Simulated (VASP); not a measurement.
# SrNi2As2: cell size and functional

Which functional gives which lattice for SrNi2As2? The starting structure is a computed structure from the Materials Project. The first relaxation on each setting starts from this cell expanded by 3 % in volume.

Calculated with VASP 6.6.1; Kohn-Sham DFT with plane waves and PAW; PBEsol, LDA, PBE, PBEsol + D3(BJ) and r2SCAN.

## Step 1: The starting structure

It takes space group I4/mmm (No. 139, tetragonal). Conventional cell: a = 4.073 Å, b = 4.073 Å, c = 10.991 Å, α = 90.00°, β = 90.00°, γ = 90.00°. Nearest to Sr lie 10 As at 3.29 to 3.90 Å and 8 Ni at 3.42 Å. Nearest to As lie 4 Ni at 2.34 Å and 5 As at 3.19 to 3.69 Å and 5 Sr at 3.29 to 3.90 Å. Nearest to Ni lie 4 As at 2.34 Å and 4 Ni at 2.88 Å and 4 Sr at 3.42 Å. Farther neighbours are not listed.

## Step 2: Relaxation with PBEsol

PBEsol restores the gradient expansion of exchange and is tuned for the cells of solids. This run starts from the cell of an earlier relaxation, which isn't shown; the restart sets up the plane waves anew.

INCAR

```
SYSTEM = SrNi2As2
PREC = Accurate
ENCUT = 450
EDIFF = 1E-06
NELM = 100
ISMEAR = 1
SIGMA = 0.15
LREAL = .FALSE.
ALGO = Normal
GGA = PS
NBANDS = 30
ISPIN = 2
MAGMOM = 0 0 0 1 1
LASPH = .TRUE.
LMAXMIX = 4
LORBIT = 11
LWAVE = .FALSE.
LCHARG = .FALSE.
KPAR = 8
IBRION = 2
NSW = 50
ISIF = 3
EDIFFG = -0.006
```

POSCAR

```
SrNi2As2
1.0
    0.0000000000     -4.1161083330      0.0000000000
   -4.1161083330      0.0000000000      0.0000000000
    2.0580541665     -2.0580541665     -5.0710584283
Sr As Ni
1 2 2
Direct
    0.0000000000      0.0000000000      0.0000000000
    0.3620620975      0.6379379025      0.2758758051
    0.6379379025      0.3620620975      0.7241241949
    0.2500000000      0.2500000000      0.5000000000
    0.7500000000      0.7500000000      0.5000000000
```

KPOINTS

```
Automatic mesh
0
Gamma
8 8 8
0 0 0
```

Potentials, in the order of the species: Sr_sv, As and Ni (PBE family, release 64).

Run with:

```sh
> mpirun -np 8 vasp_std
```

Log:

```text
[banner, memory and clock lines left out]
running    8 mpi-ranks, on    1 nodes
 distrk:  each k-point on    1 cores,    8 groups
 distr:  one band on    1 cores,    1 groups

 POSCAR found type information on POSCAR SrAsNi
 POSCAR found :  3 types and       5 ions
|                                                                             |
|           W    W    AA    RRRRR   N    N  II  N    N   GGGG   !!!           |
|           W    W   A  A   R    R  NN   N  II  NN   N  G    G  !!!           |
|           W    W  A    A  R    R  N N  N  II  N N  N  G       !!!           |
|           W WW W  AAAAAA  RRRRR   N  N N  II  N  N N  G  GGG   !            |
|           WW  WW  A    A  R   R   N   NN  II  N   NN  G    G                |
|           W    W  A    A  R    R  N    N  II  N    N   GGGG   !!!           |
|                                                                             |
|     For optimal performance we recommend to set                             |
|       NCORE = 2 up to number-of-cores-per-socket                            |
|     NCORE specifies how many cores store one orbital (NPAR=cpu/NCORE).      |
|     This setting can greatly improve the performance of VASP for DFT.       |
|     The default, NCORE=1 might be grossly inefficient on modern             |
|     multi-core architectures or massively parallel machines. Do your        |
|     Unfortunately you need to use the default for GW and RPA                |
|     calculations (for HF NCORE is supported but not extensively tested      |
|     yet).                                                                   |
|                                                                             |

|                                                                             |
|               ----> ADVICE to this user running VASP <----                  |
|                                                                             |
|     You enforced a specific xc type in the INCAR file but a different       |
|     [... a line on the potential file left out ...]
|     I HOPE YOU KNOW WHAT YOU ARE DOING!                                     |
|                                                                             |

 LDA part: xc-table for (Slater+PW92), standard interpolation
 POSCAR, INCAR and KPOINTS ok, starting setup
 FFT: planning ... GRIDC
 FFT: planning ... GRID_SOFT
 FFT: planning ... GRID
 WAVECAR not read
 entering main loop
       N       E                     dE             d eps       ncg     rms          rms(c)
DAV:   1     0.265517495228E+03    0.26552E+03   -0.16416E+04  7080   0.129E+03
DAV:   2    -0.955914193851E+01   -0.27508E+03   -0.26220E+03  7254   0.305E+02
DAV:   3    -0.297856732949E+02   -0.20227E+02   -0.19652E+02  8464   0.927E+01
DAV:   4    -0.305762310673E+02   -0.79056E+00   -0.78301E+00 11498   0.155E+01
DAV:   5    -0.305921436013E+02   -0.15913E-01   -0.15905E-01  8734   0.183E+00    0.321E+01
DAV:   6    -0.395547536777E+02   -0.89626E+01   -0.84534E+01  8852   0.124E+02    0.340E+01
DAV:   7    -0.278450559361E+02    0.11710E+02   -0.27720E+01  8806   0.837E+01    0.917E+00
DAV:   8    -0.281188795577E+02   -0.27382E+00   -0.55274E+00 10758   0.245E+01    0.794E+00
DAV:   9    -0.278355934818E+02    0.28329E+00   -0.12810E+00  9420   0.141E+01    0.271E+00
DAV:  10    -0.278545791036E+02   -0.18986E-01   -0.51276E-02  9336   0.166E+00    0.176E+00
DAV:  11    -0.278585664049E+02   -0.39873E-02   -0.61905E-03 10672   0.746E-01    0.115E+00
DAV:  12    -0.278600900241E+02   -0.15236E-02   -0.15383E-03 10962   0.376E-01    0.545E-01
DAV:  13    -0.278599691873E+02    0.12084E-03   -0.35728E-04  9942   0.194E-01    0.286E-01
DAV:  14    -0.278597424949E+02    0.22669E-03   -0.46718E-04  9682   0.284E-01    0.692E-02
DAV:  15    -0.278597417573E+02    0.73754E-06   -0.95872E-05 11070   0.634E-02    0.393E-02
DAV:  16    -0.278597422514E+02   -0.49408E-06   -0.47672E-06  8864   0.155E-02
   1 F= -.27859742E+02 E0= -.27861038E+02  d E =-.278597E+02  mag=    -0.0025
[... from here on, the cycles between the ionic steps are left out ...]
   2 F= -.27859747E+02 E0= -.27861040E+02  d E =-.435117E-05  mag=     0.0000
   3 F= -.27859509E+02 E0= -.27860792E+02  d E =0.232834E-03  mag=    -0.0000
   4 F= -.27859735E+02 E0= -.27861027E+02  d E =0.711024E-05  mag=     0.0000
   5 F= -.27859743E+02 E0= -.27861035E+02  d E =-.990933E-06  mag=     0.0000
   6 F= -.27859746E+02 E0= -.27861038E+02  d E =-.349341E-05  mag=     0.0000
   7 F= -.27859746E+02 E0= -.27861039E+02  d E =-.417158E-05  mag=     0.0000
   8 F= -.27859753E+02 E0= -.27861047E+02  d E =-.629260E-05  mag=    -0.0000
   9 F= -.27859532E+02 E0= -.27860830E+02  d E =0.214633E-03  mag=     0.0000
  10 F= -.27859742E+02 E0= -.27861038E+02  d E =0.395240E-05  mag=     0.0000
  11 F= -.27859751E+02 E0= -.27861045E+02  d E =-.461931E-05  mag=     0.0000
  12 F= -.27859752E+02 E0= -.27861046E+02  d E =-.544602E-05  mag=    -0.0000
  13 F= -.27859755E+02 E0= -.27861048E+02  d E =-.356223E-05  mag=     0.0000
  14 F= -.27859665E+02 E0= -.27860953E+02  d E =0.869884E-04  mag=     0.0000
  15 F= -.27859688E+02 E0= -.27860976E+02  d E =0.636311E-04  mag=     0.0000
  16 F= -.27859749E+02 E0= -.27861040E+02  d E =0.328091E-05  mag=     0.0000
  17 F= -.27859753E+02 E0= -.27861045E+02  d E =-.122853E-05  mag=     0.0000
  18 F= -.27859755E+02 E0= -.27861047E+02  d E =-.316763E-05  mag=     0.0000
 curvature:  -0.03 expect dE=-0.137E-05 dE for cont linesearch -0.116E-05
 ZBRENT: interpolating
 opt :   0.8256  next Energy=   -27.859756 (dE=-0.407E-05)
 bond charge predicted
       N       E                     dE             d eps       ncg     rms          rms(c)
DAV:   1    -0.278597571943E+02   -0.17658E-05   -0.12792E-05  7602   0.413E-02    0.130E-02
DAV:   2    -0.278597601890E+02   -0.29947E-05   -0.29225E-05  8116   0.800E-02    0.186E-02
DAV:   3    -0.278597555915E+02    0.45975E-05   -0.13850E-05  7448   0.573E-02    0.263E-03
DAV:   4    -0.278597554859E+02    0.10558E-06   -0.45670E-07  3612   0.397E-03
  19 F= -.27859755E+02 E0= -.27861048E+02  d E =-.361693E-05  mag=     0.0000
 curvature:  -0.02 expect dE=-0.344E-06 dE for cont linesearch -0.248E-06
 trial: gam= 0.00000 g(F)=  0.902E-06 g(S)=  0.152E-04 ort =-0.148E-04 (trialstep = 0.770E+00)
 search vector abs. value=  0.161E-04
 reached required accuracy - stopping structural energy minimisation
```

Wall time 7.2 min (8 MPI ranks of Intel Xeon Platinum 8488C (Sapphire Rapids), shared host); peak memory 3 GiB; 56 min of CPU time.

Lines that name or quote the potential files are left out of all logs, and their timing lines are given in words.

From OUTCAR (step 2):

```text
ion  position               nearest neighbor table
   1  0.000  0.000  0.000-   3 3.23   2 3.23   2 3.23   3 3.23   3 3.23   2 3.23   3 3.23   2 3.23
                             5 3.27   4 3.27   5 3.27   5 3.27   4 3.27   5 3.27   4 3.27   4 3.27
   2  0.362  0.638  0.276-   4 2.35   5 2.35   4 2.35   5 2.35   3 2.80   1 3.23   1 3.23   1 3.23
                             1 3.23   1 3.67
   3  0.638  0.362  0.724-   4 2.35   5 2.35   4 2.35   5 2.35   2 2.80   1 3.23   1 3.23   1 3.23
                             1 3.23   1 3.67
   4  0.250  0.250  0.500-   2 2.35   3 2.35   2 2.35   3 2.35   5 2.91   5 2.91   5 2.91   5 2.91
                             1 3.27   1 3.27   1 3.27   1 3.27
   5  0.750  0.750  0.500-   2 2.35   3 2.35   2 2.35   3 2.35   4 2.91   4 2.91   4 2.91   4 2.91
                             1 3.27   1 3.27   1 3.27   1 3.27

  LATTYP: Found a body centered tetragonal cell.
 ALAT       =     4.1161083330
 C/A-ratio  =     2.4640062982

 Subroutine GETGRP returns: Found 16 space group operations
 (whereof 16 operations were pure point group operations)

The static configuration has the point symmetry D_4h.

 Found     59 irreducible k-points:

   k-points           NKPTS =     59   k-points in BZ     NKDIM =     59   number of bands    NBANDS=     30

   dimension x,y,z NGX =    28 NGY =   28 NGZ =   40
   dimension x,y,z NGXF=    56 NGYF=   56 NGZF=   80

   ENCUT  =  450.0 eV  33.07 Ry    5.75 a.u.   7.12  7.12 10.11*2*pi/ulx,y,z

   NELECT =      40.0000    total number of electrons

 k-points in reciprocal lattice and weights: Automatic mesh
   0.00000000  0.00000000  0.00000000       0.002
   0.12500000  0.00000000  0.00000000       0.016
   0.25000000  0.00000000  0.00000000       0.016
   0.37500000  0.00000000  0.00000000       0.016
   0.50000000  0.00000000  0.00000000       0.008
   0.12500000  0.12500000  0.00000000       0.008
   0.25000000  0.12500000  0.00000000       0.031
   0.37500000  0.12500000  0.00000000       0.031
   0.50000000  0.12500000  0.00000000       0.031
[...]
-0.12500000  0.12500000  0.37500000       0.008
   0.00000000  0.00000000  0.50000000       0.002

 average (electrostatic) potential at core
       1 -34.0049       2 -48.1892       3 -48.1892       4 -84.6284       5 -84.6284

 E-fermi :   6.4740

 spin component 1
 k-point     1 :       0.0000    0.0000    0.0000
  band No.  band energies     occupation
    ...
     15       4.9249      1.00000
     16       4.9956      1.00000
     17       5.1274      1.00000
     18       5.1274      1.00000
     19       5.5869      1.00000
     20       7.0276     -0.00000
     21       7.5096     -0.00000
     22       7.5096     -0.00000
     23       9.3687     -0.00000
     24       9.4208     -0.00000
    ...

 k-point     2 :       0.1250    0.0000    0.0000
  band No.  band energies     occupation
    ...
     15       4.9227      1.00000
     16       4.9312      1.00000
     17       5.0295      1.00000
     18       5.0481      1.00000
     19       5.7464      1.00000
     20       6.5188      0.25960
     21       7.3496     -0.00000
     22       7.9570     -0.00000
     23       9.3023     -0.00000
     24       9.9754      0.00000
    ...

 k-point     3 :       0.2500    0.0000    0.0000
  band No.  band energies     occupation
    ...
     16       4.8399      1.00000
     17       4.8433      1.00000
     18       5.0400      1.00000
     19       6.0765      1.00058
     20       6.1887      1.01083
     21       7.1131     -0.00000
     22       8.5289     -0.00000
     23       9.0786     -0.00000
     24      10.2609      0.00000
     25      11.4278      0.00000
    ...

 k-point     4 :       0.3750    0.0000    0.0000
  band No.  band energies     occupation
    ...
     16       4.6131      1.00000
     17       4.7761      1.00000
     18       5.0867      1.00000
     19       6.2838      1.03519
     20       6.3821      0.92554
     21       7.2079     -0.00000
     22       8.2320     -0.00000
     23       9.2240     -0.00000
     24       9.4810      0.00000
     25      10.5272      0.00000
    ...

 k-point     5 :       0.5000    0.0000    0.0000
  band No.  band energies     occupation
    ...
     15       4.4173      1.00000
     16       4.4663      1.00000
     17       4.7564      1.00000
     18       5.0976      1.00000
     19       6.2960      1.03522
     20       6.9519     -0.00003
     21       7.3748     -0.00000
     22       7.4354     -0.00000
     23       8.9887     -0.00000
     24       9.7634      0.00000
    ...

 k-point     6 :       0.1250    0.1250    0.0000
  band No.  band energies     occupation
    ...
     16       4.8992      1.00000
     17       4.9284      1.00000
     18       5.0331      1.00000
     19       5.7436      1.00000
     20       6.3603      0.97863
     21       6.7859     -0.00613
     22       8.7175     -0.00000
     23       9.4958      0.00000
     24      10.0966      0.00000
     25      10.4621      0.00000
    ...

  Total        0.0268742      0.0268742      0.0114025      0.0000000     -0.0000000      0.0000000
  in kB        0.5015009      0.5015009      0.2127828      0.0000000     -0.0000000      0.0000000
  external PRESSURE =       0.4052616 kB  Pullay stress =       0.0000000 kB

  energy-cutoff  :      450.00
  volume of cell :       85.86
      direct lattice vectors                 reciprocal lattice vectors
     0.000000000 -4.116033771 -0.000000000    -0.000000000 -0.242952331  0.098662919
    -4.116033771  0.000000000 -0.000000000    -0.242952331  0.000000000 -0.098662919
     2.058016886 -2.058016886 -5.067760063     0.000000000  0.000000000 -0.197325838

 POSITION                                       TOTAL-FORCE (eV/Angst)
 -----------------------------------------------------------------------------------
     -0.00000     -0.00000     -0.00000         0.000000      0.000000      0.000000
     -2.05802     -2.05802     -1.39810         0.000000      0.000000      0.003058
     -0.00000     -4.11603     -3.66966         0.000000      0.000000     -0.003058
      0.00000     -2.05802     -2.53388         0.000000     -0.000000      0.000000
     -2.05802     -4.11603     -2.53388        -0.000000     -0.000000      0.000000
 -----------------------------------------------------------------------------------
    total drift:                               -0.000000     -0.000000     -0.000000

  FREE ENERGIE OF THE ION-ELECTRON SYSTEM (eV)
  ---------------------------------------------------
  free  energy   TOTEN  =       -27.8597554859 eV

  energy  without entropy=      -27.8636326486  energy(sigma->0) =      -27.86104787

 reached required accuracy - stopping structural energy minimisation

 total charge
# of ion       s       p       d       tot
------------------------------------------
    1        2.011   5.756   0.284   8.050
    2        1.214   1.523   0.078   2.815
    3        1.214   1.523   0.078   2.815
    4        0.448   0.481   8.478   9.407
    5        0.448   0.481   8.478   9.407
--------------------------------------------------
tot          5.335   9.765  17.395  32.495

 magnetization (x)
# of ion       s       p       d       tot
------------------------------------------
    1       -0.000   0.000   0.000   0.000
    2        0.000  -0.000   0.000   0.000
    3        0.000  -0.000   0.000   0.000
    4        0.000  -0.000  -0.000  -0.000
    5        0.000  -0.000  -0.000  -0.000
--------------------------------------------------
tot          0.000  -0.000  -0.000  -0.000

[... 1 further part left out ...]
```

Logs of long relaxations may skip ionic steps without a mark.

The moments of the start collapse, so the state is non-magnetic; other starts or orders were not tried. The PAW data sets were made with PBE, which is usual practice but a small mismatch for other functionals. The run keeps the 16 symmetry operations of its start, so it cannot find a distortion of lower symmetry.

With PBEsol the relaxed cell holds 17.171 Å³ an atom, -5.84 % against the starting cell, with a = 4.116 Å and c = 10.136 Å.

## Step 3: Relaxation with LDA

LDA, the lowest rung, knows the local density alone. This run starts from the cell of an earlier relaxation, which isn't shown; the restart sets up the plane waves anew.

INCAR, as its differences from that of step 2:

```diff
@@ -9,3 +9,3 @@
 ALGO = Normal
-GGA = PS
+GGA = CA
 NBANDS = 30
```

POSCAR

```
SrNi2As2
1.0
    0.0000000000     -4.0771567233      0.0000000000
   -4.0771567233      0.0000000000      0.0000000000
    2.0385783616     -2.0385783616     -5.0019527279
Sr As Ni
1 2 2
Direct
    0.0000000000      0.0000000000      0.0000000000
    0.3623591865      0.6376408135      0.2752816269
    0.6376408135      0.3623591865      0.7247183731
    0.2500000000      0.2500000000      0.5000000000
    0.7500000000      0.7500000000      0.5000000000
```

KPOINTS is that of step 2.

Potentials, in the order of the species: Sr_sv, As and Ni (LDA family, release 64).

Run with:

```sh
> mpirun -np 8 vasp_std
```

Log:

```text
[banner, memory and clock lines left out]
running    8 mpi-ranks, on    1 nodes
[...]
[... a notice as in an earlier step ...]

 LDA part: xc-table for (Slater(with rela. corr.)+CA(PZ))
 , standard interpolation
 POSCAR, INCAR and KPOINTS ok, starting setup
[...]
entering main loop
       N       E                     dE             d eps       ncg     rms          rms(c)
DAV:   1     0.271809060801E+03    0.27181E+03   -0.16364E+04  7080   0.131E+03
DAV:   2    -0.101002689912E+02   -0.28191E+03   -0.26908E+03  7266   0.312E+02
DAV:   3    -0.310412844279E+02   -0.20941E+02   -0.20337E+02  8510   0.955E+01
DAV:   4    -0.318361464074E+02   -0.79486E+00   -0.78803E+00 11290   0.159E+01
[...]
DAV:  14    -0.295845110002E+02    0.38119E-04   -0.26041E-04 10176   0.191E-01    0.747E-02
DAV:  15    -0.295845173287E+02   -0.63286E-05   -0.49704E-05 11122   0.515E-02    0.428E-02
DAV:  16    -0.295845174851E+02   -0.15636E-06   -0.24392E-06  6070   0.794E-03
[...]
DAV:   6    -0.295844839279E+02    0.28654E-05   -0.76752E-06 11528   0.291E-02    0.196E-02
DAV:   7    -0.295844835071E+02    0.42081E-06   -0.22551E-06  6588   0.156E-02
   2 F= -.29584484E+02 E0= -.29585674E+02  d E =0.339780E-04  mag=    -0.0000
 trial-energy change:    0.000034  1 .order   -0.000003   -0.000101    0.000096
 step:   0.2857(harm=  0.5136)  dis= 0.00000  next Energy=   -29.584531 (dE=-0.136E-04)
[...]
N       E                     dE             d eps       ncg     rms          rms(c)
DAV:   1    -0.295854086570E+02   -0.92473E-03   -0.96798E-03  7920   0.118E+00    0.291E-01
DAV:   2    -0.295868308170E+02   -0.14222E-02   -0.14969E-02  8216   0.187E+00    0.407E-01
DAV:   3    -0.295845646365E+02    0.22662E-02   -0.67216E-03  8170   0.130E+00    0.587E-02
DAV:   4    -0.295845294372E+02    0.35199E-04   -0.29540E-04  9574   0.987E-02    0.487E-02
DAV:   5    -0.295845273409E+02    0.20962E-05   -0.91521E-06  9802   0.242E-02    0.373E-02
DAV:   6    -0.295845259506E+02    0.13903E-05   -0.31397E-06  8694   0.212E-02    0.964E-03
DAV:   7    -0.295845260039E+02   -0.53325E-07   -0.24435E-06  6124   0.101E-02
   3 F= -.29584526E+02 E0= -.29585720E+02  d E =-.851882E-05  mag=    -0.0000
[...]
reached required accuracy - stopping structural energy minimisation
```

Wall time 86 s (8 MPI ranks); peak memory 2.7 GiB.

OUTCAR, selected parts (step 3):

```text
  Total       -0.0055163     -0.0055163     -0.0048625      0.0000000      0.0000000     -0.0000000
  in kB       -0.1063443     -0.1063443     -0.0937414      0.0000000      0.0000000     -0.0000000
  external PRESSURE =      -0.1021434 kB  Pullay stress =       0.0000000 kB

 POSITION                                       TOTAL-FORCE (eV/Angst)
 -----------------------------------------------------------------------------------
      0.00000     -0.00000     -0.00000         0.000000     -0.000000      0.000000
     -2.03823     -2.03823     -1.37675         0.000000     -0.000000      0.003553
      0.00000     -4.07645     -3.62449        -0.000000      0.000000     -0.003553
     -0.00000     -2.03823     -2.50062         0.000000     -0.000000      0.000000
     -2.03823     -4.07645     -2.50062        -0.000000      0.000000     -0.000000
 -----------------------------------------------------------------------------------
    total drift:                               -0.000000     -0.000000      0.000000

  FREE ENERGIE OF THE ION-ELECTRON SYSTEM (eV)
  ---------------------------------------------------
  free  energy   TOTEN  =       -29.5845260039 eV

  energy  without entropy=      -29.5881077343  energy(sigma->0) =      -29.58571991

 magnetization (x)
# of ion       s       p       d       tot
------------------------------------------
    1        0.000   0.000  -0.000   0.000
    2        0.000   0.000   0.000   0.000
    3        0.000   0.000   0.000   0.000
    4       -0.000  -0.000  -0.000  -0.000
    5       -0.000  -0.000  -0.000  -0.000
--------------------------------------------------
tot         -0.000   0.000  -0.000  -0.000

[... 2 parts as in an earlier step ...]

[... 2 further parts left out ...]
[key lines of the parts left out:]
E-fermi :   6.8100
```

With LDA the relaxed cell holds 16.622 Å³ an atom, -8.85 % against the starting cell, with a = 4.076 Å and c = 10.002 Å. That is -3.20 % from PBEsol.

[end of part 1 of 2]

[Lines on the potential files, build, host, timing and source positions are cut from VASP's logs without a mark.]

[Logs are printed without paths, hosts, clocks, repeated set-up lines and the standing remarks that a program may print on its own settings, such as how far it seeks lower states.]

[Hosts, paths, dates, database ids (printed as entryN), source tags and the programs' standing remarks are cut or masked in the printed files.]
